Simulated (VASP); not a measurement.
# MnRh (Pm-3m) in VASP: further runs

Aim: see how the results for MnRh move with the level of theory and the settings. Levels: SCAN+rVV10+U, r2SCAN+U, PBE+U, SCAN+D3(BJ)+U, PW91, optPBE-vdW. Tasks: density of states, relaxation of the atoms, optical spectrum, hyperfine couplings.

Everything below comes from runs of VASP 6.6.1. Logs are shortened: lines on timing, memory, paths and dates and some standing lists are left out, and cuts for length are marked.

### 1 The crystal as given

It takes space group Pm-3m (No. 221, cubic). The conventional cell has a = 3.044 Å, b = 3.044 Å, c = 3.044 Å, α = 90.00°, β = 90.00°, γ = 90.00°. Rh (site symmetry m-3m) is surrounded by 8 Mn at 2.64 Å. Mn (site symmetry m-3m) has 8 Rh at 2.64 Å as nearest neighbours.

### 2 Density of states, SCAN+rVV10+U, collinear spin, ferromagnetic start

File INCAR:

```
SYSTEM = MnRh
  ALGO = Normal
  BPARAM = 15.7
  CPARAM = 0.0093
  EDIFF = 1E-6
  ENCUT = 520
  ISIF = 2
  ISMEAR = -5
  ISPIN = 2
  IVDW_NL = 2
  LASPH = .True.
  LCHARG = .False.
  LDAU = .True.
  LDAUJ = 0.5 0.5
  LDAUL = 2 2
  LDAUPRINT = 1
  LDAUTYPE = 1
  LDAUU = 2 3
  LMAXMIX = 4
  LMIXTAU = .True.
  LORBIT = 11
  LREAL = .False.
  LUSE_VDW = .True.
  LWAVE = .False.
  MAGMOM = 0.6 4
  METAGGA = SCAN
  NEDOS = 1001
  NELM = 100
  PREC = Accurate
  SIGMA = 0.1
```

File MnRh.cif:

```cif
data_MnRh
_cell_length_a 3.04400000
_cell_length_b 3.04400000
_cell_length_c 3.04400000
_cell_angle_alpha 90.00000000
_cell_angle_beta 90.00000000
_cell_angle_gamma 90.00000000
_space_group_name_H-M_alt 'Pm-3m'
_space_group_name_Hall '-P 4 2 3'
_space_group_IT_number 221
loop_
_space_group_symop_operation_xyz
'x,y,z'
'-x,-y,-z'
'-y,x,z'
'y,-x,-z'
'-x,-y,z'
'x,y,-z'
'y,-x,z'
'-y,x,-z'
'x,-y,-z'
'-x,y,z'
'-y,-x,-z'
'y,x,z'
'-x,y,-z'
'x,-y,z'
'y,x,-z'
'-y,-x,z'
'z,x,y'
'-z,-x,-y'
'z,-y,x'
'-z,y,-x'
'z,-x,-y'
'-z,x,y'
'z,y,-x'
'-z,-y,x'
'-z,x,-y'
'z,-x,y'
'-z,-y,-x'
'z,y,x'
'-z,-x,y'
'z,x,-y'
'-z,y,x'
'z,-y,-x'
'y,z,x'
'-y,-z,-x'
'x,z,-y'
'-x,-z,y'
'-y,z,-x'
'y,-z,x'
'-x,z,y'
'x,-z,-y'
'-y,-z,x'
'y,z,-x'
'-x,-z,-y'
'x,z,y'
'y,-z,-x'
'-y,z,x'
'x,-z,y'
'-x,z,-y'
loop_
_atom_site_label
_atom_site_type_symbol
_atom_site_symmetry_multiplicity
_atom_site_Wyckoff_symbol
_atom_site_fract_x
_atom_site_fract_y
_atom_site_fract_z
_atom_site_occupancy
Rh1 Rh 1 b 0.5000000000 0.5000000000 0.5000000000 1
Mn1 Mn 1 a 0.0000000000 0.0000000000 0.0000000000 1
```

File KPOINTS:

```
k-points
0
Gamma
  3 3 3
  0 0 0
```

File POSCAR:

```
Rh Mn
 1.0000000000000000
     3.0440000000000000    0.0000000000000000    0.0000000000000000
     0.0000000000000000    3.0440000000000000    0.0000000000000000
     0.0000000000000000    0.0000000000000000    3.0440000000000000
 Rh  Mn 
   1   1
Cartesian
  1.5220000000000000  1.5220000000000000  1.5220000000000000
  0.0000000000000000  0.0000000000000000  0.0000000000000000
```

Potentials or basis: VASP PAW PBE potentials, release 64 (Rh_pv, Mn_pv).

Started as:

```
$ ase convert -i cif -o vasp MnRh.cif POSCAR
$ cat potpaw_PBE.64/Rh_pv/POTCAR potpaw_PBE.64/Mn_pv/POTCAR > POTCAR
$ mpirun -np 1 vasp_std > vasp.out
```

OUTCAR:

```text
SYSTEM = MnRh
   BPARAM = 15.7
   EDIFF = 1E-6
   ENCUT = 520
   ISIF = 2
   ISMEAR = -5
   ISPIN = 2
   IVDW_NL = 2
   LASPH = .True.
   LORBIT = 11
   LREAL = .False.
   METAGGA = SCAN
   NELM = 100
   PREC = Accurate

 ion  position               nearest neighbor table
   1  0.500  0.500  0.500-   2 2.64   2 2.64   2 2.64   2 2.64   2 2.64   2 2.64   2 2.64   2 2.64

   2  0.000  0.000  0.000-   1 2.64   1 2.64   1 2.64   1 2.64   1 2.64   1 2.64   1 2.64   1 2.64

  LATTYP: Found a simple cubic cell.
 ALAT       =     3.0440000000

  Lattice vectors:

 A1 = (   3.0440000000,   0.0000000000,   0.0000000000)
 A2 = (   0.0000000000,   3.0440000000,   0.0000000000)
 A3 = (   0.0000000000,   0.0000000000,   3.0440000000)

Analysis of symmetry for initial positions (statically):
=====================================================================
 Subroutine PRICEL returns:
 Original cell was already a primitive cell.

 Routine SETGRP: Setting up the symmetry group for a
 simple cubic supercell.

 Subroutine GETGRP returns: Found 48 space group operations
 (whereof 48 operations were pure point group operations)
 out of a pool of 48 trial point group operations.

The static configuration has the point symmetry O_h .

Analysis of symmetry for dynamics (positions and initial velocities):
=====================================================================
 Subroutine PRICEL returns:
 Original cell was already a primitive cell.

 Routine SETGRP: Setting up the symmetry group for a
 simple cubic supercell.

 Subroutine GETGRP returns: Found 48 space group operations
 (whereof 48 operations were pure point group operations)
 out of a pool of 48 trial point group operations.

The dynamic configuration has the point symmetry O_h .

Analysis of structural, dynamic, and magnetic symmetry:
=====================================================================
 Subroutine PRICEL returns:
 Original cell was already a primitive cell.

 Routine SETGRP: Setting up the symmetry group for a
 simple cubic supercell.

 Subroutine GETGRP returns: Found 48 space group operations
 (whereof 48 operations were pure point group operations)
 out of a pool of 48 trial point group operations.

The overall configuration has the point symmetry O_h .

 Subroutine INISYM returns: Found 48 space group operations
 (whereof 48 operations are pure point group operations),
 and found     1 'primitive' translations

----------------------------------------------------------------------------------------

                                     Primitive cell

  volume of cell :      28.2055

  direct lattice vectors                    reciprocal lattice vectors
     3.044000000  0.000000000  0.000000000     0.328515112  0.000000000  0.000000000
     0.000000000  3.044000000  0.000000000     0.000000000  0.328515112  0.000000000
     0.000000000  0.000000000  3.044000000     0.000000000  0.000000000  0.328515112

  length of vectors
     3.044000000  3.044000000  3.044000000     0.328515112  0.328515112  0.328515112

  position of ions in fractional coordinates (direct lattice)
     0.500000000  0.500000000  0.500000000
     0.000000000  0.000000000  0.000000000

  ion indices of the primitive-cell ions
   primitive index   ion index
                 1           1
[... 121 lines left out ...]
  o =  0.6408  v =  0.0000 -0.8797  0.0000  0.4754 -0.0000  0.0000  0.0000  0.0000  0.0000  0.0000      0.0000  0.0000  0.0000  0.0000  0.0000  0.0000  0.0000  0.0000  0.0000  0.0000
  o =  0.6408  v =  0.0000 -0.4754  0.0000 -0.8797  0.0000  0.0000  0.0000  0.0000  0.0000  0.0000      0.0000  0.0000  0.0000  0.0000  0.0000  0.0000  0.0000  0.0000  0.0000  0.0000
  o =  0.6408  v =  1.0000  0.0000  0.0000  0.0000  0.0000  0.0000  0.0000  0.0000  0.0000  0.0000      0.0000  0.0000  0.0000  0.0000  0.0000  0.0000  0.0000  0.0000  0.0000  0.0000
  o =  0.6448  v =  0.0000  0.0000  0.0000  0.0000  0.0000  0.0000  0.0000 -0.0206 -0.0000  0.9998      0.0000  0.0000  0.0000  0.0000  0.0000  0.0000  0.0000  0.0000  0.0000  0.0000
  o =  0.6448  v =  0.0000  0.0000  0.0000  0.0000  0.0000  0.0000  0.0000 -0.9998 -0.0000 -0.0206      0.0000  0.0000  0.0000  0.0000  0.0000  0.0000  0.0000  0.0000  0.0000  0.0000
  o =  0.8101  v =  0.0000  0.0000  0.0000  0.0000  0.0000  0.0000 -0.8128 -0.0000  0.5826  0.0000      0.0000  0.0000  0.0000  0.0000  0.0000  0.0000  0.0000  0.0000  0.0000  0.0000
  o =  0.8101  v =  0.0000  0.0000  0.0000  0.0000  0.0000  0.0000  0.5826 -0.0000  0.8128 -0.0000      0.0000  0.0000  0.0000  0.0000  0.0000  0.0000  0.0000  0.0000  0.0000  0.0000
  o =  0.8101  v =  0.0000  0.0000  0.0000  0.0000  0.0000  1.0000  0.0000  0.0000  0.0000  0.0000      0.0000  0.0000  0.0000  0.0000  0.0000  0.0000  0.0000  0.0000  0.0000  0.0000
  o =  0.8321  v =  0.0000 -0.0000 -1.0000  0.0000  0.0005  0.0000  0.0000  0.0000  0.0000  0.0000      0.0000  0.0000  0.0000  0.0000  0.0000  0.0000  0.0000  0.0000  0.0000  0.0000
  o =  0.8321  v =  0.0000  0.0000  0.0005  0.0000  1.0000  0.0000  0.0000  0.0000  0.0000  0.0000      0.0000  0.0000  0.0000  0.0000  0.0000  0.0000  0.0000  0.0000  0.0000  0.0000

atom =   2  type =  2  l = 2

 onsite density matrix

spin component  1

  0.8680  0.0000  0.0000 -0.0000  0.0000
  0.0000  0.8680 -0.0000 -0.0000 -0.0000
  0.0000 -0.0000  0.9368 -0.0000  0.0000
 -0.0000 -0.0000 -0.0000  0.8680  0.0000
  0.0000 -0.0000  0.0000  0.0000  0.9368

spin component  2

  0.0982 -0.0000 -0.0000 -0.0000  0.0000
 -0.0000  0.0982 -0.0000  0.0000  0.0000
 -0.0000 -0.0000  0.0445  0.0000 -0.0000
 -0.0000  0.0000  0.0000  0.0982 -0.0000
  0.0000  0.0000 -0.0000 -0.0000  0.0445

 occupancies and eigenvectors

  o =  0.0445  v =  0.0000  0.0000  0.0000  0.0000  0.0000  0.0000  0.0000  1.0000  0.0000  0.0077      0.0000  0.0000  0.0000  0.0000  0.0000  0.0000  0.0000  0.0000  0.0000  0.0000
  o =  0.0445  v =  0.0000  0.0000  0.0000  0.0000  0.0000  0.0000 -0.0000 -0.0077  0.0000  1.0000      0.0000  0.0000  0.0000  0.0000  0.0000  0.0000  0.0000  0.0000  0.0000  0.0000
  o =  0.0982  v =  0.0000  0.0000  0.0000  0.0000  0.0000  0.0000  0.0980 -0.0000  0.9952 -0.0000      0.0000  0.0000  0.0000  0.0000  0.0000  0.0000  0.0000  0.0000  0.0000  0.0000
  o =  0.0982  v =  0.0000  0.0000  0.0000  0.0000  0.0000  0.0000  0.9952 -0.0000 -0.0980  0.0000      0.0000  0.0000  0.0000  0.0000  0.0000  0.0000  0.0000  0.0000  0.0000  0.0000
  o =  0.0982  v =  0.0000  0.0000  0.0000  0.0000  0.0000  1.0000  0.0000  0.0000  0.0000  0.0000      0.0000  0.0000  0.0000  0.0000  0.0000  0.0000  0.0000  0.0000  0.0000  0.0000
  o =  0.8680  v =  0.0000 -0.9998 -0.0000 -0.0183 -0.0000  0.0000  0.0000  0.0000  0.0000  0.0000      0.0000  0.0000  0.0000  0.0000  0.0000  0.0000  0.0000  0.0000  0.0000  0.0000
  o =  0.8680  v =  0.0000 -0.0183  0.0000  0.9998 -0.0000  0.0000  0.0000  0.0000  0.0000  0.0000      0.0000  0.0000  0.0000  0.0000  0.0000  0.0000  0.0000  0.0000  0.0000  0.0000
  o =  0.8680  v =  1.0000  0.0000  0.0000  0.0000  0.0000  0.0000  0.0000  0.0000  0.0000  0.0000      0.0000  0.0000  0.0000  0.0000  0.0000  0.0000  0.0000  0.0000  0.0000  0.0000
  o =  0.9368  v =  0.0000  0.0000  0.0011 -0.0000 -1.0000  0.0000  0.0000  0.0000  0.0000  0.0000      0.0000  0.0000  0.0000  0.0000  0.0000  0.0000  0.0000  0.0000  0.0000  0.0000
  o =  0.9368  v =  0.0000 -0.0000  1.0000 -0.0000  0.0011  0.0000  0.0000  0.0000  0.0000  0.0000      0.0000  0.0000  0.0000  0.0000  0.0000  0.0000  0.0000  0.0000  0.0000  0.0000

 number of electron      28.0000021 magnetization       4.0000014

 Free energy of the ion-electron system (eV)
  ---------------------------------------------------
  ext. energy  EPLUGINS =         0.00000000
  ---------------------------------------------------
  free energy    TOTEN  =       -50.39248359 eV

  energy without entropy =      -50.39248359  energy(sigma->0) =      -50.39248359

 E-fermi :   9.1225     XC(G=0): -14.3066

 val. band max:        9.5322255612   @ k =   0.0000   0.0000   0.0000
 cond. band min:       9.0701931943   @ k =   0.3333   0.0000   0.0000
 fundamental gap:     -0.4620323670
 Fermi energy:         9.1224645023

 spin component 1

 k-point     1 :       0.0000    0.0000    0.0000
  band No.  band energies     occupation
      1     -43.3089      1.00000
      2     -43.3089      1.00000
      3     -43.3089      1.00000
      4     -37.8272      1.00000
      5     -37.8269      1.00000
      6     -37.8269      1.00000
[... 68 lines left out ...]
      6     -37.9020      1.00000
[... 12 lines left out ...]
     19      16.3927      0.00000
     20      17.8965      0.00000
 Fermi energy:         9.1224645023

 spin component 2

 k-point     1 :       0.0000    0.0000    0.0000
  band No.  band energies     occupation
      1     -37.9679      1.00000
      2     -37.9678      1.00000
      3     -37.9676      1.00000
      4     -37.4028      1.00000
      5     -37.4028      1.00000
      6     -37.4027      1.00000
[... 81 lines left out ...]
     19      18.1503      0.00000
     20      19.3724      0.00000

------------------------ aborting loop because EDIFF is reached ----------------------------------------

  FORCE on cell =-STRESS in cart. coord.  units (eV):
  Direction    XX          YY          ZZ          XY          YZ          ZX
  --------------------------------------------------------------------------------------
  -------------------------------------------------------------------------------------
  Total       -0.1128693     -0.1128693     -0.1128693      0.0000000      0.0000000     -0.0000000
  in kB       -6.4113962     -6.4113962     -6.4113962      0.0000000      0.0000000     -0.0000000
  external PRESSURE =      -6.4113962 kB  Pullay stress =       0.0000000 kB

 VOLUME and BASIS-vectors are now :
 -----------------------------------------------------------------------------
  energy-cutoff  :      520.00
  volume of cell :       28.21
      direct lattice vectors                 reciprocal lattice vectors
     3.044000000  0.000000000  0.000000000     0.328515112  0.000000000  0.000000000
     0.000000000  3.044000000  0.000000000     0.000000000  0.328515112  0.000000000
     0.000000000  0.000000000  3.044000000     0.000000000  0.000000000  0.328515112

 POSITION                                       TOTAL-FORCE (eV/Angst)
 -----------------------------------------------------------------------------------
      1.52200      1.52200      1.52200         0.000000      0.000000      0.000000
      0.00000      0.00000      0.00000         0.000000      0.000000      0.000000
 -----------------------------------------------------------------------------------
    total drift:                                0.000000      0.000000     -0.000000

  FREE ENERGIE OF THE ION-ELECTRON SYSTEM (eV)
  ---------------------------------------------------
  free  energy   TOTEN  =       -50.3924835924 eV

  energy  without entropy=      -50.3924835924  energy(sigma->0) =      -50.39248359

 total charge

# of ion       s       p       d       tot
------------------------------------------
    1        0.421   6.254   7.257  13.931
    2        0.380   6.288   4.841  11.509
--------------------------------------------------
tot          0.801  12.542  12.097  25.440

 magnetization (x)

# of ion       s       p       d       tot
------------------------------------------
    1       -0.056  -0.030  -0.131  -0.216
    2        0.046   0.033   4.087   4.166
--------------------------------------------------
tot         -0.010   0.003   3.956   3.949
```

Run time: 41 s. Hardware: 1 thread of Intel Xeon Platinum 8488C (Sapphire Rapids), shared host; peak memory 0.22 GiB.

These settings aren't checked as converged (typed here: k = 3 × 3 × 3; ALGO = Normal): the numbers below hold their error.

Results:

```yaml
Free_energy: -50.3925 eV
Pressure: -0.6 GPa
Band_gap_on_the_k_mesh: none (metal or under the smearing width)
Net_moment: 4.00 μB per cell
Site_moments: Rh -0.22; Mn +4.17 μB
Valence_electrons_inside_the_program's_atomic_spheres: Rh 13.93; Mn 11.51
```

Caveat: the k mesh is coarse (spacing up to 0.69 Å⁻¹), so the values aren't converged; the PAW data sets were made with another functional, which shifts forces and pressure a little; pairwise dispersion overbinds metals, which lowers pressure and volume; the U is typed as a test and isn't derived for this compound; tetrahedron occupations give inexact forces and stress in metals.

[end of part 1 of 4]
